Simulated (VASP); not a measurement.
**TiOs: the relaxed cell at several levels**

Aim: relax TiOs at several levels and hold each cell against experiment. The levels: PBEsol, LDA, PBE, r2SCAN and PBEsol + D3(BJ). LASPH is on for some levels and off for others; the table marks which. The start is a cell from a database of measured crystal structures.

Method: PBEsol; plane waves and PAW (Os, Ti_sv), in the first sound run; inputs show where later runs differ, in VASP 6.6.1.

## Step 1: Starting point

Before any relaxation, the start is as follows. It takes space group Pm-3m (No. 221, cubic). Conventional cell: a = 3.080 Å, b = 3.080 Å, c = 3.080 Å, α = 90.00°, β = 90.00°, γ = 90.00°. Os has 8 Ti at 2.67 Å nearest. Nearest to Ti lie 8 Os at 2.67 Å. Farther neighbours are not listed.

## Step 2: Relaxation with PBEsol

The start need not lie at this functional's minimum. ISIF = 3 frees volume, shape and positions, and EDIFFG sets the threshold on forces and stress at which the search stops. PBEsol restores the gradient expansion of exchange and is tuned for the cells of solids.

INCAR reads:

```
SYSTEM = TiOs
PREC = Accurate
ENCUT = 520
EDIFF = 1E-06
NELM = 100
ISMEAR = -1
SIGMA = 0.05
LREAL = .FALSE.
ALGO = Normal
GGA = PS
NBANDS = 16
LORBIT = 11
LWAVE = .FALSE.
LCHARG = .FALSE.
KPAR = 2
IBRION = 2
NSW = 60
ISIF = 3
EDIFFG = -0.01
```

POSCAR reads:

```
TiOs
1.0
    3.0800000000      0.0000000000      0.0000000000
    0.0000000000      3.0800000000      0.0000000000
    0.0000000000      0.0000000000      3.0800000000
Os Ti
1 1
Direct
    0.0000000000      0.0000000000      0.0000000000
    0.5000000000      0.5000000000      0.5000000000
```

KPOINTS reads:

```
Automatic mesh
0
Gamma
7 7 7
0 0 0
```

The projector-augmented-wave data sets are Os and Ti_sv (PBE family, release 64).

Run with:

```console
$ mpirun -np 2 vasp_std
```

The log of the run:

```text
[banner, memory and clock lines left out]
running    2 mpi-ranks, on    1 nodes
 distrk:  each k-point on    1 cores,    2 groups
 distr:  one band on    1 cores,    1 groups

 POSCAR found type information on POSCAR OsTi
 POSCAR found :  2 types and       2 ions
|                                                                             |
|               ----> ADVICE to this user running VASP <----                  |
|                                                                             |
|     You enforced a specific xc type in the INCAR file but a different       |
|     [... a line on the potential file left out ...]
|     I HOPE YOU KNOW WHAT YOU ARE DOING!                                     |
|                                                                             |

 LDA part: xc-table for (Slater+PW92), standard interpolation
 POSCAR, INCAR and KPOINTS ok, starting setup
 FFT: planning ... GRIDC
 FFT: planning ... GRID_SOFT
 FFT: planning ... GRID
 WAVECAR not read
 entering main loop
       N       E                     dE             d eps       ncg     rms          rms(c)
DAV:   1     0.175278738085E+03    0.17528E+03   -0.10535E+04   656   0.144E+03
DAV:   2    -0.801896043844E+01   -0.18330E+03   -0.17775E+03   696   0.412E+02
DAV:   3    -0.235895252750E+02   -0.15571E+02   -0.15399E+02  1024   0.106E+02
DAV:   4    -0.242561681877E+02   -0.66664E+00   -0.66585E+00   752   0.177E+01
DAV:   5    -0.242875691905E+02   -0.31401E-01   -0.31398E-01   856   0.308E+00    0.161E+01
DAV:   6    -0.227860143525E+02    0.15016E+01   -0.11046E+01   736   0.347E+01    0.105E+01
DAV:   7    -0.222377404774E+02    0.54827E+00   -0.58843E+00   880   0.192E+01    0.435E+00
DAV:   8    -0.220031556986E+02    0.23458E+00   -0.12557E+00   712   0.113E+01    0.134E+00
DAV:   9    -0.220019834785E+02    0.11722E-02   -0.80876E-02   760   0.374E+00    0.370E-01
DAV:  10    -0.220028086871E+02   -0.82521E-03   -0.51150E-03   920   0.641E-01    0.174E-01
DAV:  11    -0.220029341626E+02   -0.12548E-03   -0.48042E-04   712   0.210E-01    0.501E-02
DAV:  12    -0.220029104295E+02    0.23733E-04   -0.72116E-05   848   0.972E-02    0.138E-02
DAV:  13    -0.220029115174E+02   -0.10879E-05   -0.99976E-06   688   0.329E-02    0.627E-03
DAV:  14    -0.220029115088E+02    0.85265E-08   -0.15315E-06   488   0.151E-02
   1 F= -.22002912E+02 E0= -.22001124E+02  d E =-.220029E+02
 curvature:   0.00 expect dE= 0.000E+00 dE for cont linesearch  0.000E+00
 trial: gam= 0.00000 g(F)=  0.000E+00 g(S)=  0.410E-01 ort = 0.000E+00 (trialstep = 0.100E+01)
 search vector abs. value=  0.410E-01
 bond charge predicted
       N       E                     dE             d eps       ncg     rms          rms(c)
DAV:   1    -0.225089056805E+02   -0.50599E+00   -0.13687E+01   664   0.457E+01    0.739E+00
DAV:   2    -0.220760612125E+02    0.43284E+00   -0.22821E+00   784   0.188E+01    0.311E+00
DAV:   3    -0.220106976705E+02    0.65364E-01   -0.12392E+00   840   0.833E+00    0.212E+00
DAV:   4    -0.219523990353E+02    0.58299E-01   -0.36382E-01   760   0.608E+00    0.640E-01
DAV:   5    -0.219620447974E+02   -0.96458E-02   -0.29393E-02   776   0.146E+00    0.293E-01
DAV:   6    -0.219665028594E+02   -0.44581E-02   -0.80088E-03   936   0.397E-01    0.283E-01
DAV:   7    -0.219697041970E+02   -0.32013E-02   -0.35863E-03   800   0.440E-01    0.124E-01
DAV:   8    -0.219703434709E+02   -0.63927E-03   -0.20302E-03   984   0.207E-01    0.648E-02
DAV:   9    -0.219704175526E+02   -0.74082E-04   -0.75336E-05   880   0.514E-02    0.483E-02
DAV:  10    -0.219704533314E+02   -0.35779E-04   -0.62656E-05   952   0.513E-02    0.171E-02
DAV:  11    -0.219704550226E+02   -0.16911E-05   -0.71626E-06   720   0.202E-02    0.595E-03
DAV:  12    -0.219704549552E+02    0.67380E-07   -0.24116E-07   352   0.512E-03
   2 F= -.21970455E+02 E0= -.21968050E+02  d E =0.324566E-01
 trial-energy change:    0.032457  1 .order    0.033628   -0.041018    0.108274
 step:   0.2843(harm=  0.2748)  dis= 0.00000  next Energy=   -22.008770 (dE=-0.586E-02)
 bond charge predicted
       N       E                     dE             d eps       ncg     rms          rms(c)
DAV:   1    -0.222970429494E+02   -0.32659E+00   -0.71218E+00   664   0.342E+01    0.550E+00
DAV:   2    -0.221305967692E+02    0.16645E+00   -0.20924E+00   808   0.166E+01    0.280E+00
DAV:   3    -0.220175071702E+02    0.11309E+00   -0.96402E-01   840   0.727E+00    0.133E+00
DAV:   4    -0.219995486004E+02    0.17959E-01   -0.17491E-01   792   0.408E+00    0.459E-01
DAV:   5    -0.220037155264E+02   -0.41669E-02   -0.11735E-02   768   0.105E+00    0.240E-01
DAV:   6    -0.220066012229E+02   -0.28857E-02   -0.44074E-03   992   0.269E-01    0.220E-01
DAV:   7    -0.220067320689E+02   -0.13085E-03   -0.54223E-05   664   0.517E-02    0.215E-01
DAV:   8    -0.220088312728E+02   -0.20992E-02   -0.45670E-03   928   0.501E-01    0.692E-02
DAV:   9    -0.220088557436E+02   -0.24471E-04   -0.76290E-04   680   0.194E-01    0.274E-02
DAV:  10    -0.220088821854E+02   -0.26442E-04   -0.53530E-05   720   0.587E-02    0.929E-03
DAV:  11    -0.220088840394E+02   -0.18540E-05   -0.22369E-05   904   0.230E-02    0.551E-03
DAV:  12    -0.220088838502E+02    0.18919E-06   -0.54343E-07   384   0.496E-03
   3 F= -.22008884E+02 E0= -.22006941E+02  d E =-.597234E-02
 curvature:  -0.14 expect dE=-0.217E-05 dE for cont linesearch -0.217E-05
 trial: gam=-0.01924 g(F)=  0.106E-65 g(S)=  0.158E-04 ort = 0.805E-03 (trialstep = 0.857E+00)
 search vector abs. value=  0.618E-08
 reached required accuracy - stopping structural energy minimisation
```

It took 5.4 s on 2 MPI ranks of Intel Xeon 6975P-C (Granite Rapids), shared host; peak memory 0.27 GiB.

The logs omit lines about the potential files and the build; timing stands in the text.

From OUTCAR (step 2):

```text
ion  position               nearest neighbor table
   1  0.000  0.000  0.000-   2 2.67   2 2.67   2 2.67   2 2.67   2 2.67   2 2.67   2 2.67   2 2.67

  LATTYP: Found a simple cubic cell.
 ALAT       =     3.0800000000

 Subroutine GETGRP returns: Found 48 space group operations
 (whereof 48 operations were pure point group operations)

The static configuration has the point symmetry O_h .

 Found     20 irreducible k-points:

   k-points           NKPTS =     20   k-points in BZ     NKDIM =     20   number of bands    NBANDS=     16

   dimension x,y,z NGX =    24 NGY =   24 NGZ =   24
   dimension x,y,z NGXF=    48 NGYF=   48 NGZF=   48

   ENCUT  =  520.0 eV  38.22 Ry    6.18 a.u.   5.73  5.73  5.73*2*pi/ulx,y,z

   NELECT =      20.0000    total number of electrons

 k-points in reciprocal lattice and weights: Automatic mesh
   0.00000000  0.00000000  0.00000000       0.003
   0.14285714  0.00000000  0.00000000       0.017
   0.28571429  0.00000000  0.00000000       0.017
   0.42857143  0.00000000  0.00000000       0.017
   0.14285714  0.14285714  0.00000000       0.035
   0.28571429  0.14285714  0.00000000       0.070
   0.42857143  0.14285714  0.00000000       0.070
   0.28571429  0.28571429  0.00000000       0.035
   0.42857143  0.28571429  0.00000000       0.070
[...]
0.42857143  0.42857143  0.28571429       0.070
   0.42857143  0.42857143  0.42857143       0.023

 average (electrostatic) potential at core
       1 -42.3352       2 -71.2950

 E-fermi :   9.4605

 k-point     1 :       0.0000    0.0000    0.0000
  band No.  band energies     occupation
    ...
      6       4.0598      2.00000
      7       4.0598      2.00000
      8       8.1147      2.00000
      9       8.1147      2.00000
     10       8.1147      2.00000
     11      11.3193      0.00000
     12      11.3193      0.00000
     13      13.2084      0.00000
     14      13.2084      0.00000
     15      13.2084      0.00000
    ...

 k-point     2 :       0.1429    0.0000    0.0000
  band No.  band energies     occupation
    ...
      6       4.2734      2.00000
      7       4.3975      2.00000
      8       8.0380      2.00000
      9       8.0380      2.00000
     10       8.2813      2.00000
     11      10.8746      0.00000
     12      11.4753      0.00000
     13      12.3576      0.00000
     14      12.3576      0.00000
     15      12.9403      0.00000
    ...

 k-point     3 :       0.2857    0.0000    0.0000
  band No.  band energies     occupation
    ...
      6       4.8644      2.00000
      7       5.2156      2.00000
      8       7.8967      2.00000
      9       7.8967      2.00000
     10       8.7375      2.00000
     11       9.7933      0.00257
     12      11.0410      0.00000
     13      11.0410      0.00000
     14      11.7796      0.00000
     15      12.2618      0.00000
    ...

  Total       -0.0147753     -0.0147753     -0.0147753     -0.0000000      0.0000000     -0.0000000
  in kB       -0.8228886     -0.8228886     -0.8228886     -0.0000000      0.0000000     -0.0000000
  external PRESSURE =      -0.8228886 kB  Pullay stress =       0.0000000 kB

  energy-cutoff  :      520.00
  volume of cell :       28.77
      direct lattice vectors                 reciprocal lattice vectors
     3.064096199  0.000000000  0.000000000     0.326360511  0.000000000  0.000000000
    -0.000000000  3.064096199  0.000000000    -0.000000000  0.326360511  0.000000000
    -0.000000000 -0.000000000  3.064096199    -0.000000000 -0.000000000  0.326360511

 POSITION                                       TOTAL-FORCE (eV/Angst)
 -----------------------------------------------------------------------------------
      0.00000      0.00000      0.00000         0.000000      0.000000      0.000000
      1.53205      1.53205      1.53205        -0.000000     -0.000000      0.000000
 -----------------------------------------------------------------------------------
    total drift:                                0.000000      0.000000     -0.000000

  FREE ENERGIE OF THE ION-ELECTRON SYSTEM (eV)
  ---------------------------------------------------
  free  energy   TOTEN  =       -22.0088838502 eV

  energy  without entropy=      -22.0049971975  energy(sigma->0) =      -22.00694052

 reached required accuracy - stopping structural energy minimisation

 total charge
# of ion       s       p       d       tot
------------------------------------------
    1        0.684   0.629   6.073   7.386
    2        2.252   6.243   1.903  10.399
--------------------------------------------------
tot          2.937   6.873   7.976  17.785

[... 3 further parts left out ...]
```

The k-mesh is coarse for a metal. The PAW data sets were made with PBE, which is usual practice but a small mismatch for other functionals. The run keeps the 48 symmetry operations of its start, so it cannot find a distortion of lower symmetry.

Relaxation path:

| step | energy less that of the first step (eV) | largest force (eV/Å) | pressure (GPa) | volume (Å³) |
| --- | --- | --- | --- | --- |
| 1 | 0.0000 | 0.0000 | -4.13 | 29.22 |
| 2 | 0.0325 | 0.0000 | 11.51 | 27.66 |
| 3 | -0.0060 | 0.0000 | -0.08 | 28.77 |

| conventional cell, symmetrised | before | after | change |
| --- | --- | --- | --- |
| a (Å) | 3.080 | 3.064 | -0.5 % |
| b (Å) | 3.080 | 3.064 | -0.5 % |
| c (Å) | 3.080 | 3.064 | -0.5 % |
| volume (Å³/atom) | 14.61 | 14.38 | -1.5 % |

The relaxed structure:

```xyz
2
Lattice="3.0641 0.0000 0.0000 0.0000 3.0641 0.0000 0.0000 0.0000 3.0641" Properties=species:S:1:pos:R:3 pbc="T T T"
Os    0.0000    0.0000    0.0000
Ti    1.5320    1.5320    1.5320
```

This step gave:

```
electrons                       : 20
bands                           : 16
irreducible k-points            : 20
symmetry operations             : 48
free energy (TOTEN)             : -22.01 eV
energy at zero smearing         : -22.01 eV
Fermi energy                    : 9.460 eV
pressure                        : -0.08229 GPa
metallic                        : yes
SCF cycles over all ionic steps : 38
```

It ends with forces that vanish by symmetry and a pressure of -0.08 GPa. The volume lies -1.5 % from that of the database's start, which holds the thermal and zero-point expansion of its experiment. The conventional cell has a = 3.064 Å.

(Continued in part 2 of 3.)

[Lines on the potential files, build, host, timing and source positions are cut from VASP's logs without a mark.]

[Logs are printed without paths, hosts, clocks, repeated set-up lines and the standing remarks that a program may print on its own settings, such as how far it seeks lower states.]

[Hosts, paths, dates, database ids (printed as entryN), source tags and the programs' standing remarks are cut or masked in the printed files.]

[A measured line is paired with the nearest computed mode of its activity, which favours agreement.]

[In band tables of VASP the shares of atoms and orbitals are scaled to a sum of 1 inside the atoms' spheres.]
